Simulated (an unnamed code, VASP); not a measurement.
# Cross-check of NbC (Niobocarbide) between VASP and the unnamed code

Aim: how closely do two programs agree when they are given the same cell, functional and k mesh? The cell comes out of the VASP series on this material, whose earlier steps may have relaxed, scaled or displaced it; both programs get it as it stands.

Method: plane waves, with VASP 6.6.1 beside it; zone-centre phonons at PBE with D3(BJ), in the unnamed code.

**1. The structure**

It takes space group Fm-3m (No. 225, cubic). The conventional cell has a = 4.448 Å, b = 4.448 Å, c = 4.448 Å, α = 90.00°, β = 90.00°, γ = 90.00°. Nearest to Nb lie 6 C at 2.22 Å. Nearest to C lie 6 Nb at 2.22 Å. Farther neighbours are not listed.

Coordinates:

```
Nb C
1.0
     0.00000    2.22378    2.22378
     2.22378    0.00000    2.22378
     2.22378    2.22378    0.00000
Nb C
1 1
Direct
  0.00000 0.00000 0.00000
  0.50000 0.50000 0.50000
```

**2. VASP: zone-centre phonons, PBE with D3(BJ)**

Second derivatives magnify differences that forces hide, and they need a tight electronic threshold.

Lines of VASP's logs that name or quote its potential files are left out.

INCAR reads:

```
SYSTEM = NbC
PREC = Accurate
ENCUT = 520
EDIFF = 1E-08
NELM = 100
ISMEAR = 1
SIGMA = 0.2
LREAL = .FALSE.
ALGO = Normal
GGA = PE
IVDW = 12
NBANDS = 14
LASPH = .TRUE.
LORBIT = 11
LWAVE = .FALSE.
LCHARG = .FALSE.
KPAR = 2
IBRION = 6
NFREE = 2
POTIM = 0.015
ISIF = 2
NSW = 1
```

POSCAR reads:

```
NbC
1.0
    0.0000000000      2.2237787478      2.2237787478
    2.2237787478      0.0000000000      2.2237787478
    2.2237787478      2.2237787478      0.0000000000
Nb C
1 1
Direct
    0.0000000000      0.0000000000      0.0000000000
    0.5000000000      0.5000000000      0.5000000000
```

KPOINTS reads:

```
Automatic mesh
0
Gamma
15 15 15
0 0 0
```

Potentials, in the order of the species: Nb_sv and C (PBE family, release 64).

On the command line:

```console
$ mpirun -np 2 vasp_std
```

Numbers of over 12 decimals in the logs are rounded to 6 here.

The program printed:

```text
[banner, memory and clock lines left out]
running    2 mpi-ranks, on    1 nodes
 distrk:  each k-point on    1 cores,    2 groups
 distr:  one band on    1 cores,    1 groups

 POSCAR found type information on POSCAR NbC
 POSCAR found :  2 types and       2 ions
 LDA part: xc-table for (Slater+PW92), standard interpolation
 POSCAR, INCAR and KPOINTS ok, starting setup
 FFT: planning ... GRIDC
 FFT: planning ... GRID_SOFT
 FFT: planning ... GRID
 WAVECAR not read
 entering main loop
       N       E                     dE             d eps       ncg     rms          rms(c)
DAV:   1     0.140476477459E+03    0.14048E+03   -0.89456E+03  3360   0.121E+03
DAV:   2    -0.169499977736E+02   -0.15743E+03   -0.14928E+03  3990   0.426E+02
DAV:   3    -0.238755740061E+02   -0.69256E+01   -0.66984E+01  4860   0.763E+01
DAV:   4    -0.242788111896E+02   -0.40324E+00   -0.40272E+00  4702   0.181E+01
DAV:   5    -0.242935816373E+02   -0.14770E-01   -0.14767E-01  5086   0.271E+00    0.132E+01
DAV:   6    -0.206320221683E+02    0.36616E+01   -0.98458E+00  5130   0.330E+01    0.360E+00
DAV:   7    -0.205348550639E+02    0.97167E-01   -0.55000E-01  4320   0.817E+00    0.247E+00
DAV:   8    -0.205407791257E+02   -0.59241E-02   -0.17505E-01  5046   0.418E+00    0.160E+00
DAV:   9    -0.205288954705E+02    0.11884E-01   -0.36891E-02  4160   0.174E+00    0.263E-01
DAV:  10    -0.205294433181E+02   -0.54785E-03   -0.20713E-03  4684   0.495E-01    0.632E-02
DAV:  11    -0.205294052799E+02    0.38038E-04   -0.11890E-04  4534   0.103E-01    0.809E-03
DAV:  12    -0.205294036246E+02    0.16553E-05   -0.63465E-06  5132   0.308E-02    0.300E-03
DAV:  13    -0.205294035050E+02    0.11964E-06   -0.88845E-08  4878   0.342E-03    0.148E-03
DAV:  14    -0.205294034796E+02    0.25342E-07   -0.14544E-08  3340   0.137E-03    0.405E-04
DAV:  15    -0.205294034730E+02    0.66789E-08   -0.16279E-09  2400   0.570E-04
   1 F= -.21523361E+02 E0= -.21522478E+02  d E =-.264849E-02
[...]
2 F= -.21522059E+02 E0= -.21521174E+02  d E =-.265387E-02
[...]
3 F= -.21522059E+02 E0= -.21521174E+02  d E =-.265389E-02
[...]
4 F= -.21522059E+02 E0= -.21521174E+02  d E =-.265391E-02
 Finite differences progress:
  Degree of freedom:   2/  2
  Displacement:        1/  2
  Total:               3/  4
 bond charge predicted
       N       E                     dE             d eps       ncg     rms          rms(c)
DAV:   1    -0.205293753660E+02   -0.12751E-02   -0.15106E+00  8064   0.754E+00    0.210E-01
DAV:   2    -0.205285017759E+02    0.87359E-03   -0.90259E-03 11648   0.794E-01    0.106E-01
DAV:   3    -0.205280841838E+02    0.41759E-03   -0.13521E-03  9068   0.301E-01    0.221E-02
DAV:   4    -0.205280988209E+02   -0.14637E-04   -0.15918E-04 10892   0.103E-01    0.178E-02
DAV:   5    -0.205281003600E+02   -0.15391E-05   -0.66432E-06 12144   0.291E-02    0.422E-03
DAV:   6    -0.205281002614E+02    0.98636E-07   -0.67661E-07 11034   0.796E-03    0.181E-03
DAV:   7    -0.205281002470E+02    0.14448E-07   -0.56051E-08  9720   0.287E-03    0.108E-03
DAV:   8    -0.205281002385E+02    0.84940E-08   -0.92848E-09  6066   0.175E-03
   5 F= -.21522059E+02 E0= -.21521174E+02  d E =-.265387E-02
 Finite differences progress:
  Degree of freedom:   2/  2
  Displacement:        2/  2
  Total:               4/  4
```

OUTCAR, selected parts (step 2):

```text
ion  position               nearest neighbor table
   1  0.000  0.000  0.000-   2 2.22   2 2.22   2 2.22   2 2.22   2 2.22   2 2.22
   2  0.500  0.500  0.500-   1 2.22   1 2.22   1 2.22   1 2.22   1 2.22   1 2.22

  LATTYP: Found a face centered cubic cell.
 ALAT       =     4.4475574956

 Subroutine GETGRP returns: Found 48 space group operations
 (whereof 48 operations were pure point group operations)

The static configuration has the point symmetry O_h .

 Found    120 irreducible k-points:

   k-points           NKPTS =    120   k-points in BZ     NKDIM =    120   number of bands    NBANDS=     14

   dimension x,y,z NGX =    24 NGY =   24 NGZ =   24
   dimension x,y,z NGXF=    48 NGYF=   48 NGZF=   48

   ENCUT  =  520.0 eV  38.22 Ry    6.18 a.u.   5.85  5.85  5.85*2*pi/ulx,y,z

   NELECT =      17.0000    total number of electrons

 k-points in reciprocal lattice and weights: Automatic mesh
   0.00000000  0.00000000  0.00000000       0.000
   0.06666667  0.00000000  0.00000000       0.002
   0.13333333  0.00000000  0.00000000       0.002
   0.20000000  0.00000000  0.00000000       0.002
   0.26666667  0.00000000  0.00000000       0.002
   0.33333333  0.00000000  0.00000000       0.002
   0.40000000  0.00000000  0.00000000       0.002
   0.46666667  0.00000000  0.00000000       0.002
   0.06666667  0.06666667  0.00000000       0.002
[...]
-0.33333333  0.46666667  0.20000000       0.007
  -0.26666667  0.46666667  0.20000000       0.007

 Edisp (eV)   -0.99396

 average (electrostatic) potential at core
       1 -76.6327       2 -42.1400

 E-fermi :  12.8221

 k-point     1 :       0.0000    0.0000    0.0000
  band No.  band energies     occupation
    ...
      7      11.4565      2.00000
      8      11.4661      2.00000
      9      12.5255      2.05682
     10      12.5677      2.07027
     11      12.5677      2.07027
     12      13.1667     -0.03510
     13      13.2006     -0.02227
     14      20.5864      0.00000

 k-point     2 :       0.0667    0.0000    0.0000
  band No.  band energies     occupation
    ...
      7      11.2443      2.00000
      8      11.2574      2.00000
      9      11.9629      2.00000
     10      11.9727      2.00000
     11      12.8606      0.68071
     12      14.2021     -0.00000
     13      14.2118     -0.00000
     14      20.7958      0.00000

 k-point     3 :       0.1333    0.0000    0.0000
  band No.  band energies     occupation
    ...
      6       9.9571      2.00000
      7      10.3688      2.00000
      8      10.3769      2.00000
      9      12.1085      2.00001
     10      12.1111      2.00001
     11      13.2686     -0.00703
     12      15.6084     -0.00000
     13      15.6138     -0.00000
     14      21.3241      0.00000

 Edisp (eV)   -0.99396

  Total       0.00933    -0.00252    -0.00252     0.00000     0.00000    -0.00000
  in kB       0.67986    -0.18350    -0.18350     0.00000     0.00000    -0.00000
  external pressure =        0.10 kB  Pullay stress =        0.00 kB

  energy-cutoff  :      520.00
  volume of cell :       21.99
      direct lattice vectors                 reciprocal lattice vectors
     0.000000000  2.223778748  2.223778748    -0.224842512  0.224842512  0.224842512
     2.223778748  0.000000000  2.223778748     0.224842512 -0.224842512  0.224842512
     2.223778748  2.223778748  0.000000000     0.224842512  0.224842512 -0.224842512

 POSITION                                       TOTAL-FORCE (eV/Angst)
 -----------------------------------------------------------------------------------
      0.00000      0.00000      0.00000        -0.173406      0.000000      0.000000
      2.20878      2.22378      2.22378         0.173406      0.000000      0.000000
 -----------------------------------------------------------------------------------
    total drift:                                0.000174     -0.000000     -0.000000

  FREE ENERGIE OF THE ION-ELECTRON SYSTEM (eV)
  ---------------------------------------------------
  free  energy   TOTEN  =       -21.5220587440 eV

  energy  without entropy=      -21.5194048728  energy(sigma->0) =      -21.52117412

 Eigenvectors and eigenvalues of the dynamical matrix
 ----------------------------------------------------

   1 f  =   16.299486 THz   102.412691 2PiTHz  543.692330 cm-1    67.409227 meV
             X         Y         Z           dx          dy          dz
      0.000000  0.000000  0.000000     0.338371   -0.000000   -0.000000
      2.223779  2.223779  2.223779    -0.941013    0.000000   -0.000000

   2 f  =   16.299486 THz   102.412691 2PiTHz  543.692330 cm-1    67.409227 meV
             X         Y         Z           dx          dy          dz
      0.000000  0.000000  0.000000     0.000000   -0.311464    0.132231
      2.223779  2.223779  2.223779     0.000000    0.866184   -0.367737

   3 f  =   16.299486 THz   102.412691 2PiTHz  543.692330 cm-1    67.409227 meV
             X         Y         Z           dx          dy          dz
      0.000000  0.000000  0.000000     0.000000   -0.132231   -0.311464
      2.223779  2.223779  2.223779     0.000000    0.367737    0.866184

   4 f/i=    0.000465 THz     0.002921 2PiTHz    0.015509 cm-1     0.001923 meV
             X         Y         Z           dx          dy          dz
      0.000000  0.000000  0.000000     0.925020   -0.172253    0.013148
      2.223779  2.223779  2.223779     0.332620   -0.061939    0.004728

   5 f/i=    0.000465 THz     0.002921 2PiTHz    0.015509 cm-1     0.001923 meV
             X         Y         Z           dx          dy          dz
      0.000000  0.000000  0.000000    -0.172755   -0.922337    0.070402
      2.223779  2.223779  2.223779    -0.062119   -0.331655    0.025315

   6 f/i=    0.000465 THz     0.002921 2PiTHz    0.015509 cm-1     0.001923 meV
             X         Y         Z           dx          dy          dz
      0.000000  0.000000  0.000000     0.000000    0.071619    0.938284
      2.223779  2.223779  2.223779    -0.000000    0.025753    0.337389

 ELASTIC MODULI CONTR FROM IONIC RELAXATION (kBar)
 Direction    XX          YY          ZZ          XY          YZ          ZX
 --------------------------------------------------------------------------------
 XX           0.0000      0.0000      0.0000      0.0000      0.0000      0.0000
 YY           0.0000      0.0000      0.0000      0.0000      0.0000      0.0000
 ZZ           0.0000      0.0000      0.0000      0.0000      0.0000      0.0000
 XY           0.0000      0.0000      0.0000      0.0000      0.0000      0.0000
 YZ           0.0000      0.0000      0.0000      0.0000      0.0000      0.0000
 ZX           0.0000      0.0000      0.0000      0.0000      0.0000      0.0000
 --------------------------------------------------------------------------------

 total charge
# of ion       s       p       d       tot
------------------------------------------
    1        2.169   6.089   2.410  10.668
    2        0.883   1.546   0.000   2.429
--------------------------------------------------
tot          3.052   7.635   2.410  13.097

[... 3 further parts left out ...]
```

CONTCAR:

```
NbC
   1.00000000000000
     0.0000000000000000    2.2237787478000000    2.2237787478000000
     2.2237787478000000    0.0000000000000000    2.2237787478000000
     2.2237787478000000    2.2237787478000000    0.0000000000000000
  Nb              C
     1     1
Direct
     0.0000000000000000    0.0000000000000000    0.0000000000000000
     0.5033726376814329    0.4966273623185671    0.4966273623185671
```

Dispersion corrections of this kind ignore metallic screening and tend to overbind metals.

**3. The unnamed code: zone-centre phonons, PBE with D3(BJ)**

The unnamed code runs on its default PAW (the set named soft_2) files.

The same cell, functional, mesh and smearing now go to the unnamed code, which takes its cutoff from its data sets.

input.yaml reads:

```yaml
crystal:
  lattice:
    - [0.0, 2.2237787478, 2.2237787478]
    - [2.2237787478, 0.0, 2.2237787478]
    - [2.2237787478, 2.2237787478, 0.0]
  atoms:
    - { symbol: Nb, position: [0.0, 0.0, 0.0] }
    - { symbol: C, position: [0.5, 0.5, 0.5] }
hamiltonian:
  xc: pbe
  pseudopotentials: { kind: paw }
  dispersion: d3bj
kpoints:
  mp_grid: { grid: [15, 15, 15] }
scf:
  occupations: { method: methfessel_paxton, width: 0.2 }
phonons:
  method: dfpt
  qpoints: [[0, 0, 0]]
```

On the command line:

```console
$ dft run input.yaml --threads 4 --pin off --max-ram 9216MiB --backend cpu --events-out ev --progress --plain --runs-dir out
```

The program printed:

```text
Engine: dft, aarch64-unknown-linux-gnu
Pseudopotentials: kind: paw
Pseudopotential: Nb, paw, valence charge 13, recommended cutoff 420 eV (normal), Nb.paw
Pseudopotential: C, paw, valence charge 4, recommended cutoff 420 eV (normal), C.paw
Functional definition: PBE
  parameter kappa = 0.804
  parameter beta = 0.066725
  exchange = pbe_x(kappa = kappa, mu = beta*pi^2/3)
  correlation = pbe_c(beta = beta)
Crystal: 2 atoms, lattice volume = 21.994 Å³
Basis set: ecut = 420 eV, 411 PW (Γ), exchange–correlation on 48×48×48 points (8 copies of the dense FFT grid, shifted against one another)
Bands: 13, of which v1, the nominal top of the filled ones, is band 9 counted from 1 (8 counted from 0)
Symmetry: 48 space group operations
k-points: 288 of 3375 (irreducible under 8 space group operations, time reversal used)
Non-local potential: Nb, projectors of the file, l = 0: 3, l = 1: 2, l = 2: 2, l = 3: 1
Non-local potential: C, projectors of the file, l = 0: 2, l = 1: 2, l = 2: 1
PAW form: soft (Blöchl's): semilocal exchange-correlation on the pseudo side does not see the compensation charge
PAW one-centre angular grid: Nb, 590 points (default); XC on 64 Gauss nodes
PAW one-centre angular grid: C, 110 points (default); XC on 64 Gauss nodes
Initial density: superposition of atomic densities (neutral atoms: chi_scale 0, normalization atom), corrected by the library's trained network
Initial wavefunctions: pseudopotential atomic-orbital guess
Functional: x = pbe(κ = 0.804, μ = 0.219515), c = pbe(β = 0.066725)
SCF iter   1: F=—  HF=-4805.293738 eV  |F-HF|=—  |Δ(HF+E_count)|=         —  Δρ=3.74e-3  dr2=3.67e-3  ethr=1.77e-3  ⟨swp⟩=5.0  Hψ=42747  notcnv=0  defer=12
automatic band count: the SCF goes on with 17 bands, as 13 were too few: the levels above may hold too much charge
preconditioner: auto → none  [metal: Δε(μ)=0.052 eV  Ē_g=14.139 eV  σ=0.200 eV  W_gap=0.22  n_scr=8 (ndim 8)  ℏωp=23.8 eV  f_vac=0.000  D(μ)=1.01/eV (n_scr^D=14)  sad-step TF]
SCF iter   2: F=—  HF=-4805.293411 eV  |F-HF|=—  |Δ(HF+E_count)|=   3.28e-4  S|Δr|=    0.00e0  Δρ=2.73e-3  dr2=2.09e-3  ethr=2.16e-5  ⟨swp⟩=1.3  Hψ=7523  notcnv=0  defer=12
SCF iter   3: F=—  HF=-4805.293037 eV  |F-HF|=—  |Δ(HF+E_count)|=   3.74e-4  S|Δr|=    0.00e0  Δρ=5.21e-4  dr2=7.95e-5  ethr=1.23e-5  ⟨swp⟩=1.5  Hψ=4345  notcnv=0  defer=12
SCF iter   4: F=—  HF=-4805.293018 eV  |F-HF|=—  |Δ(HF+E_count)|=   1.89e-5  S|Δr|=    0.00e0  Δρ=7.21e-5  dr2=5.68e-7  ethr=4.68e-7  ⟨swp⟩=1.9  Hψ=4877  notcnv=0  defer=12
SCF iter   5: F=—  HF=-4805.293019 eV  |F-HF|=—  |Δ(HF+E_count)|=   4.31e-7  S|Δr|=    0.00e0  Δρ=1.84e-5  dr2=3.50e-8  ethr=3.34e-9  ⟨swp⟩=2.5  Hψ=6476  notcnv=0  defer=12
SCF iter   6: F=—  HF=-4805.293019 eV  |F-HF|=—  |Δ(HF+E_count)|=   3.01e-8  S|Δr|=    0.00e0  Δρ=1.24e-6  dr2=1.97e-10  ethr=2.06e-10  ⟨swp⟩=2.1  Hψ=5150  notcnv=0  defer=12
SCF iter   7: F=—  HF=-4805.293019 eV  |F-HF|=—  |Δ(HF+E_count)|=  4.55e-11  S|Δr|=    0.00e0  Δρ=3.11e-7  dr2=2.51e-11  ethr=1.00e-12  ⟨swp⟩=8.4  Hψ=22623  notcnv=0
SCF iter   8: F=-4805.293019 eV  HF=-4805.293019 eV  |F-HF|=9.09e-13  |Δ(HF+E_count)|=  4.55e-12  S|Δr|=    0.00e0  Δρ=7.68e-8  dr2=1.30e-12  ethr=1.00e-12  ⟨swp⟩=4.8  Hψ=12808  notcnv=0
SCF 1 converged in 8 iterations: F = -4805.293019 eV  dr2 = 1.30e-12
  greatest PAW one-centre occupation: 0.998 electrons in one spin orbital (limit 2), on the Nb atom at site 0 (counted from 0), in its partial waves of l = 0
DFPT response loops at Γ: preconditioner auto → Kerker (q_TF=auto, 2.614 Å⁻¹) (partly filled bands, converged f_vac=0.000); β = 1.00, the filter's whole step (`scf.mixing.beta` (0.50) is not read by the response loops under this deck's `scf.mixing.preconditioner`; to damp them name `kerker` or `kerker_dos`, under which they read `scf.mixing.beta`, and type it under 1.00, their step now; both keys bind the ground state too); Broyden in place of MSR1
SCF converged after 8 iterations
Stability not checked: this state was not tested for a lower state beside it, because cold or Methfessel-Paxton smearing, or corrected tetrahedra, fill the levels in a way that the test cannot read (fill_not_monotonic; see scf.lower_state_search)
Free energy (F): -4805.293019 eV
Harris-Foulkes:  -4805.293019 eV  (|F-HF|=9.09e-13)
Internal energy: -4805.290368 eV  (E = F + TS)
E sigma→0 (E₀):  -4805.292356 eV
Entropy (-TS):   -0.002651 eV (-1.325 meV/atom)
Fermi energy:    19.131662 eV
--- Per-component energies (eV) ---
  E_band       = -27.811903
  E_kinetic    = 485.978487
  E_local      = -691.332926  (includes V_loc(G=0)·N_el)
  E_nonlocal   = 143.924103
  E_hartree    = 210.763267
  E_xc         = -225.651929
  E_vxc        = -275.300616  (∫ρ·V_xc dr)
  E_paw        = -3171.424411  (= ΣΔE_a)
  E_vpaw       = -112.607511  (= ΣTr[D̂ρ^β])
  E_aug_tail   = 0.000011  (compensation charges beyond the density's cutoff)
  E_ewald      = -1556.552744
  E_disp       = -0.994226  (pairwise vdW)
  E_smearing   = -0.002651  (= −TS)
  E_closure    = -0.000000  (closes the sum)
  Σ components = -4805.293019   (vs F -4805.293019, Δ=0.00e0)
--- Band table (eV; the first three rows and the last of 288) ---
  k-point 0: bands = [... 5 lower, 17.7755, 17.7755, 17.7755, 18.8645, 18.8645, 18.8645, 19.4785, 19.4785, ... 4 higher]
  k-point 1: bands = [... 5 lower, 17.2498, 17.5617, 17.5617, 18.2742, 18.2742, 19.1686, 20.5098, 20.5098, ... 4 higher]
  k-point 2: bands = [... 5 lower, 16.2742, 16.6790, 16.6790, 18.4192, 18.4192, 19.5777, 21.9153, 21.9153, ... 4 higher]
  k-point 287: bands = [... 5 lower, 14.2229, 14.7192, 14.8031, 20.3692, 20.8943, 22.4559, 24.5155, 24.7222, ... 4 higher]
--- Phonons (Γ-DFPT): 2 representative perturbations + reference, on 288 of 3375 k-points (Σ response iterations 6) ---
  k mesh reduced under 8 symmetry operations, with k and −k counted as one. Each operation leaves every solved perturbation unchanged. A smaller set is not used because it would not reduce the number of displacements times k-points to solve
  ASR residual: 6.341e-5 → 0.000e0 eV/Å²; symmetrization residual: 1.281e-7 eV/Å²
  pairwise dispersion correction: d3bj (s6 = 1.0, s8 = 0.7875, a1 = 0.4289, a2_bohr = 4.4407), with the weights of each atom's references fixed at the reference crystal's, and the forces and stress that the weights' published response gives there kept as a pressure on the atom's counted neighbours (hamiltonian.dispersion)
  ASR residual per site (eV/Å²): 4.45e-5 6.34e-5
  Γ frequencies (cm⁻¹): 0.00 0.00 0.00 545.18 545.18 545.18
  non-analytic LO–TO correction: not included (Born effective charges unavailable; polar crystals: no LO–TO splitting at Γ)
--- Phonons (arbitrary-q DFPT): 1 explicit q-point ---
  q = [0, 0, 0] (of the zone-centre solve; hermiticity 2.20e-8, symmetrization 1.67e-14): -0.00 0.00 0.00 545.18 545.18 545.18
  sum rule: each row above includes the acoustic sum rule's correction from the zone centre's row sums; it moved no ω² by more than (1.20 cm⁻¹)²
```

Elapsed: 5.6 s, on 4 threads of Arm Neoverse V2, shared host; peak memory 0.54 GiB; 20 s of CPU time.

**4. Side by side**

Known differences besides the PAW data sets themselves: the cutoff is 420 eV in the unnamed code and 520 eV in VASP; the unnamed code takes the dispersion share of the force constants at frozen C6 weights, VASP differentiates the full forces; VASP uses finite displacements, the unnamed code perturbation theory. Total energies have different zeros and are not compared.

Both answers:

```tsv
quantity	unnamed code	VASP	difference
mode 4 to 6 (cm⁻¹)	545.2	543.7	+0.27 %
```

**5. Summary of results**

```
difference in mode 4 to 6 (zone-centre phonons, PBE with D3(BJ)) : 0.27 %
```

In words: The difference in mode 4 to 6 is 0.27 % (zone-centre phonons, PBE with D3(BJ)), within the 3 % picked in this series as the mark of a large difference. How closely two codes agree says nothing of how well the functional describes the real material.

[Lines on the potential files, build, host, timing and source positions are cut from VASP's logs without a mark.]

[Logs are printed without paths, hosts, clocks, repeated set-up lines and the standing remarks that a program may print on its own settings, such as how far it seeks lower states.]

[Hosts, paths, dates, database ids (printed as entryN), source tags and the programs' standing remarks are cut or masked in the printed files.]
